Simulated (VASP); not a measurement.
# MgTl (Cmmm) in VASP: a series of runs, part 3 of 3

VASP 6.6.1. Earlier steps stand in the parts before.

## Step 4: Single point, PBEsol (strain +0.0562 x Voigt [0, 0, 0, 1, 0, 0])

The input, INCAR:

```
SYSTEM = MgTl
ALGO = Fast
EDIFF = 1E-7
ENCUT = 520
GGA = PS
ISIF = 2
ISMEAR = 0
LASPH = .True.
LCHARG = .False.
LREAL = .False.
LWAVE = .False.
NBANDS = 14
NELM = 60
PREC = Accurate
SIGMA = 0.15
```

The input, KPOINTS:

```
k-points
0
Gamma
  14 14 14
  0 0 0
```

The input, POSCAR:

```
MgTl
1.0
    3.6350000000      0.0000000000      0.0000000000
    0.0000000000      3.6350000000      0.1021435000
    0.0000000000      0.1021435000      3.6350000000
Mg Tl
1 1
Direct
    0.0000000000      0.0000000000      0.0000000000
    0.5000000000      0.5000000000      0.5000000000
```

Potentials or basis: VASP PAW PBE potentials, release 64 (Mg, Tl_d).

Run with:

```
$ cat potpaw_PBE.64/Mg/POTCAR potpaw_PBE.64/Tl_d/POTCAR > POTCAR
$ mpirun -np 1 vasp_std > vasp.out
```

OUTCAR:

```text
SYSTEM = MgTl
   EDIFF = 1E-7
   ENCUT = 520
   GGA = PS
   ISIF = 2
   ISMEAR = 0
   LASPH = .True.
   LREAL = .False.
   NELM = 60
   PREC = Accurate

 ion  position               nearest neighbor table
   1  0.000  0.000  0.000-   2 3.09   2 3.09   2 3.09   2 3.09   2 3.21   2 3.21   2 3.21   2 3.21

   2  0.500  0.500  0.500-   1 3.09   1 3.09   1 3.09   1 3.09   1 3.21   1 3.21   1 3.21   1 3.21

  LATTYP: Found a base centered orthorhombic cell.
 ALAT       =     4.9962135762
 B/A-ratio  =     1.0578248791
 C/A-ratio  =     0.7275509633

  Lattice vectors:

 A1 = (   0.0000000000,  -0.1021435000,  -3.6350000000)
 A2 = (   0.0000000000,   3.6350000000,   0.1021435000)
 A3 = (   3.6350000000,   0.0000000000,   0.0000000000)

Analysis of symmetry for initial positions (statically):
=====================================================================
 Subroutine PRICEL returns:
 Original cell was already a primitive cell.

 Routine SETGRP: Setting up the symmetry group for a
 base centered orthorhombic supercell.

 Subroutine GETGRP returns: Found  8 space group operations
 (whereof  8 operations were pure point group operations)
 out of a pool of  8 trial point group operations.

The static configuration has the point symmetry D_2h.

Analysis of symmetry for dynamics (positions and initial velocities):
=====================================================================
 Subroutine PRICEL returns:
 Original cell was already a primitive cell.

 Routine SETGRP: Setting up the symmetry group for a
 base centered orthorhombic supercell.

 Subroutine GETGRP returns: Found  8 space group operations
 (whereof  8 operations were pure point group operations)
 out of a pool of  8 trial point group operations.

The dynamic configuration has the point symmetry D_2h.

 Subroutine INISYM returns: Found  8 space group operations
 (whereof  8 operations are pure point group operations),
 and found     1 'primitive' translations

----------------------------------------------------------------------------------------

                                     Primitive cell

  volume of cell :      47.9921

  direct lattice vectors                    reciprocal lattice vectors
     3.635000000  0.000000000  0.000000000     0.275103164  0.000000000  0.000000000
     0.000000000  3.635000000  0.102143500     0.000000000  0.275320560 -0.007736508
     0.000000000  0.102143500  3.635000000     0.000000000 -0.007736508  0.275320560

  length of vectors
     3.635000000  3.636434833  3.636434833     0.275103164  0.275429236  0.275429236

  position of ions in fractional coordinates (direct lattice)
     0.000000000  0.000000000  0.000000000
     0.500000000  0.500000000  0.500000000

  ion indices of the primitive-cell ions
   primitive index   ion index
                 1           1
                 2           2

----------------------------------------------------------------------------------------

 KPOINTS: k-points

Automatic generation of k-mesh.
 Grid dimensions read from file:
 generate k-points for:   14   14   14

 Generating k-lattice:
[... 43 lines left out ...]
 [... further k-points ...]
   k-points           NKPTS =    456   k-points in BZ     NKDIM =    456   number of bands    NBANDS=     14
   number of dos      NEDOS =    301   number of ions     NIONS =      2
   total plane-waves  NPLWV =  21952
   dimension x,y,z NGX =    28 NGY =   28 NGZ =   28
   dimension x,y,z NGXF=    56 NGYF=   56 NGZF=   56
   ions per type =               1   1
   NGX,Y,Z   is equivalent  to a cutoff of  12.81, 12.80, 12.80 a.u.
   NGXF,Y,Z  is equivalent  to a cutoff of  25.61, 25.60, 25.60 a.u.
 SYSTEM =  MgTl
   PREC   = accura    normal or accurate (medium, high low for compatibility)
   ISTART =      0    job   : 0-new  1-cont  2-samecut
   ICHARG =      2    charge: 1-file 2-atom 10-const
   ISPIN  =      1    spin polarized calculation?
   LNONCOLLINEAR =      F non collinear calculations
   LSORBIT =      F    spin-orbit coupling
   LASPH  =      T    aspherical Exc in radial PAW
   ENCUT  =  520.0 eV  38.22 Ry    6.18 a.u.   6.76  6.76  6.76*2*pi/ulx,y,z
   NELM   =     60;   NELMIN=  2; NELMDL= -5     # of ELM steps
   EDIFF  = 0.1E-06   stopping-criterion for ELM
   LREAL  =      F    real-space projection
   EDIFFG = 0.1E-05   stopping-criterion for IOM
   NSW    =      0    number of steps for IOM
   IBRION =     -1    ionic relax: 0-MD 1-quasi-New 2-CG
   NFREE  =      0    steps in history (QN), initial steepest desc. (CG)
   ISIF   =      2    stress and relaxation
   ISYM   =      2    0-nonsym 1-usesym 2-fastsym
   POTIM  = 0.5000    time-step for ionic-motion
   TEBEG  =    0.0;   TEEND  =   0.0 temperature during run
   PSTRESS=    0.0 pullay stress
   NELECT =      15.0000    total number of electrons
   NUPDOWN=      -1.0000    fix difference up-down
   EMIN   =  10.00;   EMAX   =-10.00  energy-range for DOS
   EFERMI =   0.00;   METHOD = LEGACY
   ISMEAR =     0;   SIGMA  =   0.15  broadening in eV -4-tet -1-fermi 0-gaus
   EFERMI_NEDOS =   21; number of points for ismear=-14 and -15
   IALGO  =     68    algorithm
   IMIX   =      4    mixing-type and parameters
     AMIX     =   0.40;   BMIX     =  1.00
     AMIX_MAG =   1.60;   BMIX_MAG =  1.00
  volume/ion in A,a.u.               =      24.00       161.93
  Fermi-wavevector in a.u.,A,eV,Ry     =   1.111003  2.099491 16.794044  1.234327
  Thomas-Fermi vector in A             =   2.247561
   LORBIT       =      0    0 simple, 1 ext, 2 COOP (PROOUT), +10 PAW based schemes
   GGA     = PS    functional components
   LHFCALC =     F    Hartree Fock is set to
   AEXX    =    0.0000 exact exchange contribution
   IVDW    =     0    specifies the selected vdW correction
   LEPSILON=     F    determine dielectric tensor
   LRPA    =     F    only Hartree local field effects (RPA)
 non-spin polarized calculation
 RMM-DIIS sequential band-by-band and
 Gauss-broadening in eV      SIGMA  =   0.15
  energy-cutoff  :      520.00
  volume of cell :       47.99
 maximum number of plane-waves:      1310
 NGX is ok and might be reduce to    28
   NGX = 13   NGY = 13   NGZ = 13

 number of electron      14.9999994 magnetization

 Free energy of the ion-electron system (eV)
  ---------------------------------------------------
  ext. energy  EPLUGINS =         0.00000000
  ---------------------------------------------------
  free energy    TOTEN  =        -4.52714865 eV

  energy without entropy =       -4.51906594  energy(sigma->0) =       -4.52310730

 E-fermi :   5.4734     XC(G=0):  -9.8451

 val. band max:        5.4650361840   @ k =   0.4286   0.5000   0.5000
 cond. band min:       5.4760042761   @ k =   0.1429   0.5000   0.5000
 fundamental gap:      0.0109680921
 Fermi energy:         5.4734137859

 k-point     1 :       0.0000    0.0000    0.0000
  band No.  band energies     occupation
      1      -6.2818      2.00000
      2      -6.2781      2.00000
      3      -5.9479      2.00000
      4      -5.9303      2.00000
      5      -5.9099      2.00000
      6      -4.1377      2.00000
      7       7.7274      0.00000
      8       7.8868      0.00000
      9       8.1044      0.00000
     10       8.9186      0.00000
     11      10.7446      0.00000
     12      10.7643      0.00000
     13      18.0508      0.00000
     14      19.1673      0.00000
[... 377 lines left out ...]
      1      -6.2067      2.00000
      2      -6.1136      2.00000
      3      -6.0472      2.00000
      4      -5.9782      2.00000
      5      -5.9389      2.00000
      6      -1.7153      2.00000
      7       0.8582      2.00000
      8       7.8345      0.00000
      9       9.6584      0.00000
     10      10.4671      0.00000
     11      12.3450      0.00000
     12      12.8178      0.00000
     13      12.8271      0.00000
     14      15.4143      0.00000

 [... further k-points ...]

------------------------ aborting loop because EDIFF is reached ----------------------------------------

  FORCE on cell =-STRESS in cart. coord.  units (eV):
  Direction    XX          YY          ZZ          XY          YZ          ZX
  --------------------------------------------------------------------------------------
  -------------------------------------------------------------------------------------
  Total       -0.2172548     -0.1822394     -0.1822394      0.0000000     -0.1291202      0.0000000
  in kB       -7.2528678     -6.0839099     -6.0839099      0.0000000     -4.3105691      0.0000000
  external PRESSURE =      -6.4735625 kB  Pullay stress =       0.0000000 kB

 VOLUME and BASIS-vectors are now :
 -----------------------------------------------------------------------------
  energy-cutoff  :      520.00
  volume of cell :       47.99
      direct lattice vectors                 reciprocal lattice vectors
     3.635000000  0.000000000  0.000000000     0.275103164  0.000000000  0.000000000
     0.000000000  3.635000000  0.102143500     0.000000000  0.275320560 -0.007736508
     0.000000000  0.102143500  3.635000000     0.000000000 -0.007736508  0.275320560

 POSITION                                       TOTAL-FORCE (eV/Angst)
 -----------------------------------------------------------------------------------
      0.00000      0.00000      0.00000         0.000000      0.000000      0.000000
      1.81750      1.86857      1.86857         0.000000     -0.000000      0.000000
 -----------------------------------------------------------------------------------
    total drift:                                0.000000      0.000000      0.000000

  FREE ENERGIE OF THE ION-ELECTRON SYSTEM (eV)
  ---------------------------------------------------
  free  energy   TOTEN  =        -4.5271486501 eV

  energy  without entropy=       -4.5190659448  energy(sigma->0) =       -4.52310730
```

It took 4 min on 1 thread of Oxide Virtual Turin-like, shared host; peak memory 0.4 GiB.

Results:

```
Free energy            : -4.5271 eV
Pressure               : -0.6 GPa
Band gap on the k mesh : zero (an odd number of electrons rules out a gap without spin polarisation)
```

Levels at points of the mesh, in eV from the Fermi level:
| k point | band 6 | band 7 | band 8 | band 9 | band 10 | band 11 |
| --- | --- | --- | --- | --- | --- | --- |
| (0.00, 0.00, 0.00) | -9.61 | 2.25 | 2.41 | 2.63 | 3.45 | 5.27 |
| (0.50, 0.00, 0.00) | -7.39 | -4.89 | 4.47 | 4.88 | 5.98 | 6.06 |
| (0.00, 0.50, 0.00) | -7.39 | -4.89 | 4.49 | 4.65 | 5.79 | 6.16 |
| (0.50, 0.50, 0.00) | -5.49 | -2.59 | -2.59 | -0.24 | 6.99 | 7.80 |
| (0.00, 0.50, 0.50) | -5.52 | -2.79 | -2.37 | -0.19 | 7.06 | 8.34 |
| (0.50, 0.50, 0.50) | -3.71 | -0.48 | -0.35 | -0.08 | 1.83 | 2.13 |

Caveat: the cell differs from its parent crystal (strain +0.0562 x Voigt [0, 0, 0, 1, 0, 0]); the PAW data sets were made with another functional, which shifts forces and pressure a little; spin-orbit coupling is left out, which moves the levels of the heavy elements.

## Step 5: Summary

```tsv
cell	further INCAR settings	gap on the mesh (eV)	pressure (GPa)
a = 3.635, b = 3.638, c = 3.638 Å, angles 94.3, 90.0, 90.0°, 2 atoms	ALGO = Fast; EDIFF = 1e-06; NBANDS = 14	none	-0.6
a = 3.635, b = 3.636, c = 3.636 Å, angles 87.9, 90.0, 90.0°, 2 atoms	ALGO = Fast; EDIFF = 1e-06; NBANDS = 14	none	-0.7
a = 3.635, b = 3.636, c = 3.636 Å, angles 86.8, 90.0, 90.0°, 2 atoms	ALGO = Fast; EDIFF = 1e-07; NBANDS = 14	none	-0.6
```

Alike in all rows: task single point; level PBEsol; potentials or basis VASP PAW PBE potentials, release 64 (Mg, Tl_d); no spin polarisation; k mesh 14 × 14 × 14; cutoff (eV) 520; smearing gaussian 0.15 eV.

Caveats: the PAW data sets were made with another functional, which shifts forces and pressure a little; spin-orbit coupling is left out, which moves the levels of the heavy elements.

Absolute energies hang on the potentials; compare differences alone.
